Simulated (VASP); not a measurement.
# A VASP study of ZrSi2W (PBEsol + D3): structure first, properties next

What structure does ZrSi2W take at this level, and what are its properties? The steps: rough relaxation of the start cell, relaxing cell and atoms (PBEsol + D3), density, ELF and potential (PBEsol + D3), bands along the symmetry lines (PBEsol + D3), total and projected DOS (PBEsol + D3), band structure (PBEsol + D3 + SOC), volume scan with PBEsol + D3, fit for PBEsol + D3 and band structure (PBEsol + D3), changed input. The cell is invented: it takes the structure of a Materials Project entry for ZrWC2 (space group 166 there), with some of its atoms replaced by other elements, volume scaled by an estimate. It may not be a known or stable phase.

Program: VASP 6.6.1. Level of theory: PBEsol with D3; plane waves and PAW (W, Zr_sv, Si), in the first sound run; inputs show where later runs differ. Results are calculated unless marked as measured.

Report form: the programs' logs are mostly left out.

### 1. The starting structure

Before any relaxation, the start is as follows. It takes space group R-3m (No. 166, trigonal). The conventional cell has a = 3.413 Å, b = 3.413 Å, c = 16.798 Å, α = 90.00°, β = 90.00°, γ = 120.00°. Nearest to W lie 6 Si at 2.36 Å. Nearest to Zr lie 6 Si at 2.48 Å. Si has 3 W at 2.36 Å and 3 Zr at 2.48 Å nearest. It derives from ZrWC2. it takes the structure of a Materials Project entry for ZrWC2 (space group 166 there), with some of its atoms replaced by other elements, volume scaled by an estimate. Farther neighbours are not listed.

Coordinates:

```
W Zr Si
1.0
     1.70647    0.98523    5.59928
    -1.70647    0.98523    5.59928
     0.00000   -1.97046    5.59928
W Zr Si
1 1 2
Direct
  0.50000 0.50000 0.50000
  0.00000 0.00000 0.00000
  0.24358 0.24358 0.24358
  0.75642 0.75642 0.75642
```

### 2. Rough relaxation of the start cell

The start is only an estimate, so a cheap relaxation brings it near a minimum before any careful run. PBEsol restores the gradient expansion of exchange and is tuned for the cells of solids. A dispersion term adds the long-range attraction that semilocal functionals lack. D3 makes the C6 coefficients depend on coordination; zero damping switches the term off at short range.

File INCAR:

```
SYSTEM = ZrSi2W
PREC = Normal
ENCUT = 400
EDIFF = 1E-05
NELM = 60
ISMEAR = -1
SIGMA = 0.05
LREAL = .FALSE.
ALGO = Fast
GGA = PS
IVDW = 11
NBANDS = 19
LORBIT = 11
LWAVE = .FALSE.
LCHARG = .FALSE.
KPAR = 2
IBRION = 2
NSW = 40
ISIF = 3
EDIFFG = -0.04
```

File POSCAR:

```
ZrSi2W
1.0
    1.7064670000      0.9852290000      5.5992830000
   -1.7064670000      0.9852290000      5.5992830000
    0.0000000000     -1.9704590000      5.5992830000
W Zr Si
1 1 2
Direct
    0.5000000000      0.5000000000      0.5000000000
    0.0000000000      0.0000000000      0.0000000000
    0.2435780000      0.2435780000      0.2435780000
    0.7564220000      0.7564220000      0.7564220000
```

File KPOINTS:

```
Automatic mesh
0
Gamma
6 6 6
0 0 0
```

PAW data sets: W, Zr_sv and Si (PBE family, release 64).

Launch:

```console
mpirun -np 2 vasp_std
```

It took 3.9 min on 2 MPI ranks of AMD EPYC 7R43, shared host; peak memory 0.32 GiB.

The k-mesh is coarse for a metal. This relaxation is a rough one on cheap settings, only to bring the start near its minimum. The PAW data sets were made with PBE, which is usual practice but a small mismatch for other functionals. After so large a change of volume the plane waves of the start cell no longer fit, so the final stress carries a basis-set error. Dispersion corrections of this kind ignore metallic screening and tend to overbind metals. The data set W keeps the semicore shell frozen, which is cheaper and a little less accurate. The run keeps the 12 symmetry operations of its start, so it cannot find a distortion of lower symmetry.

Relaxation path:

| step | energy less that of the first step (eV) | largest force (eV/Å) | pressure (GPa) | volume (Å³) |
| --- | --- | --- | --- | --- |
| 1 | 0.0000 | 0.5345 | 39.64 | 56.48 |
| 2 | 1.4168 | 0.9740 | -27.02 | 90.13 |
| 3 | -1.0942 | 0.4737 | -2.93 | 67.87 |
| 4 | -1.1051 | 0.4148 | -0.42 | 66.86 |
| 5 | -1.1054 | 0.4017 | 0.14 | 66.64 |
| 6 | -1.1160 | 0.1480 | 0.06 | 66.78 |
| 7 | -1.1181 | 0.0129 | 0.01 | 66.88 |

| conventional cell, symmetrised | before | after | change |
| --- | --- | --- | --- |
| a (Å) | 3.413 | 3.625 | +6.2 % |
| b (Å) | 3.413 | 3.625 | +6.2 % |
| c (Å) | 16.798 | 17.625 | +4.9 % |
| volume (Å³/atom) | 14.12 | 16.72 | +18.4 % |

The atoms that moved most (Å, as changes of fractional coordinates times the final cell):

| atom | dx | dy | dz | length |
| --- | --- | --- | --- | --- |
| Si3 | 0.000 | 0.000 | -0.016 | 0.016 |
| Si4 | 0.000 | 0.000 | 0.016 | 0.016 |

The relaxed structure:

```xyz
4
Lattice="1.8127 1.0466 5.8750 -1.8127 1.0466 5.8750 0.0000 -2.0932 5.8750" Properties=species:S:1:pos:R:3 pbc="T T T"
W     0.0000    0.0000    8.8125
Zr    0.0000    0.0000    0.0000
Si    0.0000    0.0000    4.2768
Si    0.0000    0.0000   13.3482
```

Numbers from this step:

| Item | Value |
| --- | --- |
| electrons | 26 |
| bands | 19 |
| irreducible k-points | 32 |
| symmetry operations | 12 |
| free energy (TOTEN) | -36.19 eV |
| energy at zero smearing | -36.19 eV |
| Fermi energy | 9.067 eV |
| pressure | 0.01137 GPa |
| metallic | yes |
| SCF cycles over all ionic steps | 119 |

It ends with a largest force of 0.013 eV/Å and a pressure of 0.01 GPa.

### 3. Relaxing cell and atoms (PBEsol + D3)

Properties are meant for the cell that this level of theory prefers, so cell and atoms are relaxed first (ISIF = 3) until forces and stress are small; EDIFFG sets the threshold.

File INCAR:

```
SYSTEM = ZrSi2W
PREC = Accurate
ENCUT = 400
EDIFF = 1E-06
NELM = 100
ISMEAR = -1
SIGMA = 0.05
LREAL = .FALSE.
ALGO = Normal
GGA = PS
IVDW = 11
NBANDS = 19
LORBIT = 11
LWAVE = .FALSE.
LCHARG = .FALSE.
KPAR = 2
IBRION = 2
NSW = 60
ISIF = 3
EDIFFG = -0.01
```

File POSCAR:

```
ZrSi2W
1.0
    1.8127429710      1.0465874517      5.8749781447
   -1.8127429710      1.0465874517      5.8749781447
    0.0000000000     -2.0931760151      5.8749781533
W Zr Si
1 1 2
Direct
    0.5000000000      0.5000000000      0.5000000000
    0.0000000000      0.0000000000      0.0000000000
    0.2426550129      0.2426550129      0.2426550130
    0.7573449871      0.7573449871      0.7573449870
```

File KPOINTS:

```
Automatic mesh
0
Gamma
7 7 7
0 0 0
```

Launch:

```console
mpirun -np 2 vasp_std
```

Wall time 4.9 min (2 MPI ranks); peak memory 0.52 GiB.

Step by step:

| step | energy less that of the first step (eV) | largest force (eV/Å) | pressure (GPa) | volume (Å³) |
| --- | --- | --- | --- | --- |
| 1 | 0.0000 | 0.1021 | 0.26 | 66.88 |
| 2 | -0.0008 | 0.0491 | -0.33 | 67.14 |
| 3 | -0.0008 | 0.0456 | -0.35 | 67.15 |
| 4 | -0.0012 | 0.0259 | 0.11 | 66.99 |
| 5 | -0.0012 | 0.0124 | 0.04 | 67.02 |
| 6 | -0.0012 | 0.0103 | 0.02 | 67.03 |
| 7 | -0.0013 | 0.0074 | -0.01 | 67.03 |
| 8 | -0.0013 | 0.0011 | -0.05 | 67.05 |

| conventional cell, symmetrised | before | after | change |
| --- | --- | --- | --- |
| a (Å) | 3.625 | 3.637 | +0.3 % |
| b (Å) | 3.625 | 3.637 | +0.3 % |
| c (Å) | 17.625 | 17.563 | -0.4 % |
| volume (Å³/atom) | 16.72 | 16.76 | +0.3 % |

Final coordinates:

```
W Zr Si
1.0
     1.81826    1.04977    5.85419
    -1.81826    1.04977    5.85419
     0.00000   -2.09955    5.85419
W Zr Si
1 1 2
Direct
  0.50000 0.50000 0.50000
  0.00000 0.00000 0.00000
  0.24214 0.24214 0.24214
  0.75786 0.75786 0.75786
```

This step gave:

| Item | Value |
| --- | --- |
| irreducible k-points | 44 |
| free energy (TOTEN) | -36.21 eV |
| energy at zero smearing | -36.20 eV |
| Fermi energy | 9.009 eV |
| pressure | -0.04597 GPa |
| SCF cycles over all ionic steps | 48 |

It ends with a largest force of 0.001 eV/Å and a pressure of -0.05 GPa.

### 4. Density, ELF and potential (PBEsol + D3)

A single point on the relaxed cell gives a clean self-consistent state, with density, ELF and potential written out.

INCAR, as its differences from that of step 3:

```diff
@@ -14,7 +14,5 @@
 LWAVE = .FALSE.
-LCHARG = .FALSE.
-KPAR = 2
-IBRION = 2
-NSW = 60
-ISIF = 3
-EDIFFG = -0.01
+LCHARG = .TRUE.
+ISIF = 2
+LELF = .TRUE.
+LVHAR = .TRUE.
```

File POSCAR:

```
ZrSi2W
1.0
    1.8182591658      1.0497722301      5.8541889799
   -1.8182591658      1.0497722301      5.8541889799
    0.0000000000     -2.0995455714      5.8541889878
W Zr Si
1 1 2
Direct
    0.5000000000      0.5000000000      0.5000000000
    0.0000000000      0.0000000000      0.0000000000
    0.2421426577      0.2421426577      0.2421426578
    0.7578573423      0.7578573423      0.7578573422
```

KPOINTS is that of step 3.

Launch:

```console
mpirun -np 2 vasp_std
```

Wall time 72 s (2 MPI ranks); peak memory 0.36 GiB.

This step gave:

| Property | Result |
| --- | --- |
| SCF cycles | 13 |
| bands | 20 |
| pressure | -0.04390 GPa |

Valence electrons inside each PAW sphere by angular momentum. Sphere charges, by row:

| atom | s (e) | p (e) | d (e) | tot (e) |
| --- | --- | --- | --- | --- |
| W1 | 0.588 | 0.565 | 4.33 | 5.483 |
| Zr2 | 2.154 | 5.98 | 1.77 | 9.904 |
| Si3 | 0.789 | 0.986 | 0 | 1.775 |
| Si4 | 0.789 | 0.986 | 0 | 1.775 |

Electrostatic potential energy in the ac plane of the conventional cell at fractional y = 0.000, with atoms of W and Zr and Si within 0.2 Å of it. With pseudopotentials it is smooth inside the atoms' cores, unlike the true potential.

Ten even steps from '_' (-67 eV) to '@' (3 eV), each cell a mean:
```
....--**%%@@@@@@@@@@##++::..
##%%%%@@@@@@@@@@@@@@@@@@%%%%
@@@@@@@@@@@@%%%%%%@@@@@@@@@@
@@@@@@@@@@%%%%%%%%%%@@@@@@@@
**##%%@@@@%%%%%%%%@@@@%%%%##
____--##%%@@@@@@@@@@%%**..__
--==**%%@@@@@@@@@@@@%%%%++--
@@@@@@@@@@%%%%%%%%@@@@@@@@@@
@@@@@@@@@@%%%%%%%%@@@@@@@@@@
@@@@@@@@@@@@%%%%@@@@@@@@@@@@
##%%%%@@@@@@@@@@@@@@@@%%%%%%
++++**##%%@@@@@@@@@@%%**++++
++++**##%%@@@@@@@@@@%%##**++
%%%%@@@@@@@@@@%%@@@@@@@@%%%%
@@@@@@@@@@@@%%%%@@@@@@@@@@@@
@@@@@@@@@@%%%%%%%%@@@@@@@@@@
@@@@@@@@@@%%%%%%%%@@@@@@@@@@
..::++%%@@@@@@@@@@@@%%##--..
__..==##@@@@@@@@@@@@%%**::__
%%%%@@@@@@%%%%%%%%%%@@@@%%%%
@@@@@@@@@@%%%%%%%%%%@@@@@@@@
@@@@@@@@@@@@%%%%%%@@@@@@@@@@
**####%%@@@@@@@@@@@@@@%%##**
____::++%%@@@@@@@@@@##==..__
```
Columns run along a (3.6 Å; values clipped at the 3rd and 97th percentile), rows up along c (17.6 Å), edges of the conventional cell, whose origin can differ from the input's. Atoms in or near the plane, at fractional coordinates: W at (0.00, 0.50), Zr at (0.00, 0.00), Si at (0.00, 0.24), Si at (0.00, 0.76).

Valence density in the ac plane of the conventional cell at fractional y = 0.000, with atoms of W and Zr and Si within 0.2 Å of it. It is the smooth field of the valence electrons, not physical close to the nuclei.

Values in e/Å³, 24 rows by 14 columns, each cell a mean:
```
3.8 3.2 1.9 0.8 0.3 0.2 0.2 0.2 0.2 0.2 0.4 1.1 2.4 3.5
0.4 0.3 0.3 0.2 0.2 0.3 0.3 0.3 0.3 0.3 0.2 0.2 0.3 0.4
0.1 0.1 0.1 0.2 0.3 0.4 0.4 0.4 0.4 0.3 0.2 0.2 0.1 0.1
0.1 0.2 0.2 0.2 0.3 0.3 0.4 0.4 0.4 0.3 0.2 0.2 0.2 0.2
0.3 0.4 0.4 0.3 0.3 0.3 0.3 0.3 0.3 0.3 0.3 0.4 0.4 0.3
0.0 0.2 0.4 0.4 0.4 0.3 0.2 0.2 0.2 0.3 0.4 0.4 0.3 0.1
0.3 0.4 0.4 0.4 0.3 0.2 0.2 0.2 0.2 0.2 0.3 0.4 0.4 0.3
0.3 0.2 0.2 0.2 0.2 0.3 0.3 0.3 0.3 0.2 0.2 0.2 0.2 0.3
0.1 0.1 0.1 0.2 0.2 0.3 0.4 0.4 0.3 0.2 0.2 0.1 0.1 0.1
0.1 0.1 0.2 0.2 0.2 0.3 0.3 0.3 0.3 0.3 0.2 0.2 0.2 0.1
0.4 0.4 0.3 0.3 0.3 0.3 0.3 0.3 0.3 0.3 0.3 0.3 0.4 0.4
0.8 0.7 0.6 0.5 0.3 0.3 0.2 0.2 0.3 0.3 0.4 0.5 0.6 0.7
0.7 0.6 0.6 0.5 0.3 0.3 0.3 0.3 0.3 0.3 0.4 0.5 0.6 0.7
0.3 0.3 0.3 0.3 0.3 0.3 0.3 0.3 0.3 0.3 0.3 0.3 0.3 0.3
0.1 0.1 0.1 0.2 0.2 0.3 0.3 0.3 0.3 0.3 0.2 0.2 0.1 0.1
0.1 0.1 0.1 0.2 0.2 0.3 0.4 0.4 0.4 0.3 0.2 0.1 0.1 0.1
0.3 0.3 0.3 0.3 0.2 0.2 0.3 0.3 0.3 0.2 0.2 0.3 0.3 0.3
0.2 0.3 0.4 0.4 0.3 0.2 0.2 0.2 0.2 0.3 0.3 0.4 0.4 0.3
0.1 0.2 0.4 0.4 0.4 0.3 0.2 0.2 0.2 0.3 0.4 0.4 0.3 0.2
0.3 0.3 0.3 0.3 0.3 0.3 0.3 0.3 0.3 0.3 0.3 0.3 0.3 0.3
0.1 0.1 0.2 0.2 0.3 0.3 0.4 0.4 0.4 0.3 0.2 0.2 0.1 0.1
0.1 0.1 0.2 0.2 0.3 0.3 0.4 0.4 0.4 0.3 0.2 0.2 0.1 0.1
0.8 0.6 0.4 0.3 0.2 0.3 0.3 0.3 0.3 0.2 0.3 0.3 0.5 0.7
4.7 4.0 2.4 1.0 0.4 0.2 0.2 0.2 0.2 0.2 0.5 1.4 3.1 4.3
```
Columns run along a (3.6 Å), rows up along c (17.6 Å), edges of the conventional cell, whose origin can differ from the input's. Atoms in or near the plane, at fractional coordinates: W at (0.00, 0.50), Zr at (0.00, 0.00), Si at (0.00, 0.24), Si at (0.00, 0.76).

ELF in the ac plane of the conventional cell at fractional y = 0.000, with atoms of W and Zr and Si within 0.2 Å of it. It is the smooth field of the valence electrons, not physical close to the nuclei.

Ten even steps from '_' (0.01) to '@' (0.77), each cell a mean:
```
@@@@%%++::--++++==::--**@@@@
::::::--++##%%@@%%##++--::::
....--++##%%%%%%%%%%**==::..
----====================----
**##%%##**==::::--==**######
..--##@@@@##++++**%%@@%%++::
####%%%%##==::::--++##@@%%##
%%%%**==::....::..::--++##%%
----::::::::------::::::::--
----==++**##########**++==--
..::--++##%%%%%%%%%%**++--::
____..::--++******==--..____
____..--==**####**++--::..__
::::==**##%%%%%%%%%%##++--::
::--====++++******++++==----
==----::..::::--::::::::--==
@@@@%%++--::......::==**%%@@
++**%%@@##++----==**%%%%##++
::==##@@%%**++==++##@@%%**--
****##**++--::::::==++####**
::::--====++++++++++====--::
....--++##%%@@@@@@%%##==::..
====----==**%%%%##**==----==
@@@@@@**::::==++--::--##@@@@
```
Columns run along a (3.6 Å), rows up along c (17.6 Å), edges of the conventional cell, whose origin can differ from the input's. Atoms in or near the plane, at fractional coordinates: W at (0.00, 0.50), Zr at (0.00, 0.00), Si at (0.00, 0.24), Si at (0.00, 0.76).

In this run the pressure is -0.04 GPa, small enough to go on.

### 5. Bands along the symmetry lines (PBEsol + D3)

The mesh alone shows little of the dispersion and can miss band extrema, so KPOINTS_OPT adds a path through the symmetry points after the self-consistent cycle.

File INCAR:

```
SYSTEM = ZrSi2W
PREC = Accurate
ENCUT = 400
EDIFF = 1E-06
NELM = 100
ISMEAR = -1
SIGMA = 0.05
LREAL = .FALSE.
ALGO = Normal
GGA = PS
IVDW = 11
NBANDS = 27
LORBIT = 11
LWAVE = .FALSE.
LCHARG = .FALSE.
KPAR = 2
```

POSCAR is that of step 4.

KPOINTS is that of step 4.

File KPOINTS_OPT:

```
Line mode
16
Line-mode
Reciprocal
  0.00000000   0.00000000   0.00000000 GAMMA
  0.50000000   0.00000000   0.00000000 L

  0.50000000   0.00000000   0.00000000 L
  0.50000000   0.18810375  -0.18810375 B1

  0.81189625   0.50000000   0.18810375 B
  0.50000000   0.50000000   0.50000000 Z

  0.50000000   0.50000000   0.50000000 Z
  0.00000000   0.00000000   0.00000000 GAMMA

  0.00000000   0.00000000   0.00000000 GAMMA
  0.34405187   0.00000000  -0.34405187 X

  0.65594813   0.34405187   0.00000000 Q
  0.50000000   0.50000000   0.00000000 F

  0.50000000   0.50000000   0.00000000 F
  0.65594813   0.65594813   0.18810375 P1

  0.65594813   0.65594813   0.18810375 P1
  0.50000000   0.50000000   0.50000000 Z

  0.50000000   0.00000000   0.00000000 L
  0.81189625   0.34405187   0.34405187 P
```

Launch:

```console
mpirun -np 2 vasp_std
```

The job ended after 4.8 min (2 MPI ranks; peak memory 0.53 GiB).

Spin-orbit coupling is off here; with elements this heavy it splits and shifts levels by tenths of an eV or more.

This step gave:

| Quantity | Value |
| --- | --- |
| SCF cycles | 14 |
| bands | 27 |
| pressure | -0.04862 GPa |

Electronic bands along the path, in eV, zero at the Fermi level; # counts the bands kept:

| point | #6 | #7 | #8 | #9 | #10 | #11 | #12 | #13 |
| --- | --- | --- | --- | --- | --- | --- | --- | --- |
| Γ | -1.43 | -1.43 | -1.08 | -0.22 | -0.22 | 2.02 | 2.02 | 2.45 |
| 0.53 of the way | -3.07 | -2.23 | -1.87 | -0.58 | 0.22 | 0.94 | 1.71 | 2.57 |
| L | -3.25 | -2.83 | -1.88 | -0.08 | 0.61 | 0.62 | 0.84 | 3.02 |
| 0.47 of the way | -3.18 | -2.86 | -2.47 | 0.26 | 0.72 | 0.91 | 1.51 | 3.07 |
| B1 | -3.10 | -2.46 | -2.39 | -0.57 | 0.92 | 1.07 | 2.21 | 2.37 |
| jump to B | -3.10 | -2.46 | -2.39 | -0.57 | 0.92 | 1.07 | 2.21 | 2.37 |
| 0.47 of the way | -2.95 | -2.76 | -1.54 | -0.83 | 0.29 | 1.13 | 1.44 | 2.51 |
| Z | -2.56 | -1.42 | -1.42 | -0.89 | -0.89 | 0.84 | 0.84 | 1.67 |
| 0.47 of the way | -1.67 | -1.25 | -1.25 | -0.86 | -0.86 | 1.37 | 1.37 | 1.99 |
| Γ | -1.43 | -1.43 | -1.08 | -0.22 | -0.22 | 2.02 | 2.02 | 2.45 |
| 0.53 of the way | -3.00 | -2.78 | -2.27 | -0.42 | 0.48 | 1.63 | 1.67 | 2.36 |
| X | -3.10 | -2.60 | -2.33 | -0.56 | 0.93 | 1.18 | 2.20 | 2.40 |
| jump to Q | -3.10 | -2.60 | -2.33 | -0.56 | 0.93 | 1.18 | 2.20 | 2.40 |
| 0.47 of the way | -3.19 | -2.74 | -1.36 | -0.77 | 0.89 | 0.93 | 2.16 | 2.73 |
| F | -3.38 | -2.78 | -0.18 | 0.17 | 0.28 | 0.77 | 1.41 | 2.03 |
| 0.47 of the way | -3.37 | -2.79 | -0.31 | 0.10 | 0.30 | 0.79 | 1.51 | 1.99 |
| P1 | -3.30 | -2.85 | -0.62 | -0.05 | 0.34 | 0.83 | 1.79 | 1.82 |
| 0.53 of the way | -2.97 | -2.44 | -1.67 | -0.71 | 0.06 | 0.88 | 1.26 | 2.93 |
| Z | -2.56 | -1.42 | -1.42 | -0.89 | -0.89 | 0.84 | 0.84 | 1.67 |
| jump to L | -3.25 | -2.83 | -1.88 | -0.08 | 0.61 | 0.62 | 0.84 | 3.02 |
| 0.47 of the way | -3.10 | -3.03 | -1.49 | -0.20 | 0.55 | 0.83 | 1.05 | 2.74 |
| P | -3.30 | -2.85 | -0.62 | -0.05 | 0.34 | 0.83 | 1.79 | 1.82 |

Of the projections kept (W, Zr, Si), the largest for each band there; the rest of the weight can lie on other orbitals:

| point | #6 | #7 | #8 | #9 | #10 | #11 | #12 | #13 |
| --- | --- | --- | --- | --- | --- | --- | --- | --- |
| Γ | W 0.80 | W 0.80 | W 0.62 | Zr 0.67 | Zr 0.67 | Zr 0.71 | Zr 0.71 | Si 0.85 |
| L | Zr 0.54 | W 0.77 | Zr 0.52 | W 0.74 | W 1.00 | Zr 0.75 | W 0.98 | Zr 0.98 |
| B1 | Zr 0.37 | W 0.49 | W 0.39 | W 0.87 | W 0.62 | W 0.81 | Zr 0.77 | Zr 0.51 |
| B | Zr 0.37 | W 0.49 | W 0.39 | W 0.87 | W 0.62 | W 0.81 | Zr 0.77 | Zr 0.51 |
| Z | Zr 0.61 | Zr 0.73 | Zr 0.73 | W 0.99 | W 0.99 | Zr 0.97 | Zr 0.97 | W 0.62 |
| Γ | W 0.80 | W 0.80 | W 0.62 | Zr 0.67 | Zr 0.67 | Zr 0.71 | Zr 0.71 | Si 0.85 |

There is no gap at this level.

### 6. Total and projected DOS (PBEsol + D3)

Here the states are counted by energy and projected on the atoms. The mesh is finer than in the run before.

INCAR, as its differences from that of step 5:

```diff
@@ -5,3 +5,3 @@
 NELM = 100
-ISMEAR = -1
+ISMEAR = -5
 SIGMA = 0.05
@@ -16 +16,2 @@
 KPAR = 2
+NEDOS = 2001
```

POSCAR is that of step 5.

File KPOINTS:

```
Automatic mesh
0
Gamma
11 11 11
0 0 0
```

Launch:

```console
mpirun -np 2 vasp_std
```

The job ended after 4.2 min (2 MPI ranks; peak memory 0.68 GiB).

With tetrahedra the forces and stress of a metal are not exact derivatives of the energy.

Numbers from this step:

| Property | Result |
| --- | --- |
| irreducible k-points | 146 |
| free energy (TOTEN) | -36.19 eV |
| Fermi energy | 9.021 eV |
| pressure | -0.1057 GPa |
| DOS at the Fermi level | 1.953 states/eV/cell |

The density of states has structure finer than the step of the table below, so its rows give means over 1 eV, whole bins alone (the curve runs from -12.0 to 5.28 eV). Peaks (eV: height): total -3.2: 10.9, 0.9: 5.95, 2.4: 5.25, 3.4: 4.91; W d -3.6: 1.47, -3.2: 2.75, -2.9: 1.56, 0.7: 2.84; Zr d -3.2: 1.28, 1.9: 1.66, 2.4: 1.66, 3.4: 2.29; Si p -4.1: 0.667, -3.2: 1.62, -2.9: 0.716, 3.7: 0.643; Si s -7.9: 1.72.

States under -12.0 eV and over 5.3 eV are left out. The density of states by energy, zero at the Fermi level; means over each step; values in states/eV/cell:

| energy (eV) | total | W d | Zr d | Si p | Si s |
| --- | --- | --- | --- | --- | --- |
| -11 | 0.215 | 0.00113 | 3.3e-4 | 0.00238 | 0.0614 |
| -10 | 0.502 | 0.00555 | 0.00341 | 0.00857 | 0.148 |
| -9 | 0.974 | 0.0643 | 0.0229 | 0.0148 | 0.322 |
| -8 | 2.28 | 0.258 | 0.0733 | 0.0141 | 0.875 |
| -7 | 0.0397 | 0.00198 | 6.4e-4 | 2.0e-4 | 0.0160 |
| -6 | 0.367 | 0.0574 | 0.0154 | 0.0516 | 0.0136 |
| -5 | 1.69 | 0.353 | 0.0760 | 0.248 | 0.0529 |
| -4 | 3.13 | 0.819 | 0.213 | 0.457 | 0.0476 |
| -3 | 4.21 | 1.37 | 0.533 | 0.633 | 0.0166 |
| -2 | 2.09 | 0.498 | 0.441 | 0.298 | 0.0106 |
| -1 | 1.45 | 0.502 | 0.254 | 0.146 | 0.00521 |
| 0 | 2.12 | 0.825 | 0.380 | 0.158 | 0.00965 |
| 1 | 3.33 | 1.45 | 0.708 | 0.162 | 0.0182 |
| 2 | 3.31 | 0.835 | 1.23 | 0.158 | 0.0546 |
| 3 | 3.10 | 0.518 | 1.17 | 0.280 | 0.0561 |
| 4 | 2.70 | 0.353 | 0.840 | 0.354 | 0.0450 |

The finer mesh and the other smearing move the Fermi level by +0.01 eV from the 7×7×7 run, a small shift, which tests the Fermi level alone. Of the states within 0.3 eV of the Fermi level, the largest shares in the PAW spheres are W d 39 %, Zr d 16 % and Si p 8 %. The rest lies in smaller channels or between the spheres.

(Continued in part 2 of 2.)

[Lines on the potential files, build, host, timing and source positions are cut from VASP's logs without a mark.]

[Logs are printed without paths, hosts, clocks, repeated set-up lines and the standing remarks that a program may print on its own settings, such as how far it seeks lower states.]

[Hosts, paths, dates, database ids (printed as entryN), source tags and the programs' standing remarks are cut or masked in the printed files.]

[A measured line is paired with the nearest computed mode of its activity, which favours agreement.]

[In band tables of VASP the shares of atoms and orbitals are scaled to a sum of 1 inside the atoms' spheres.]
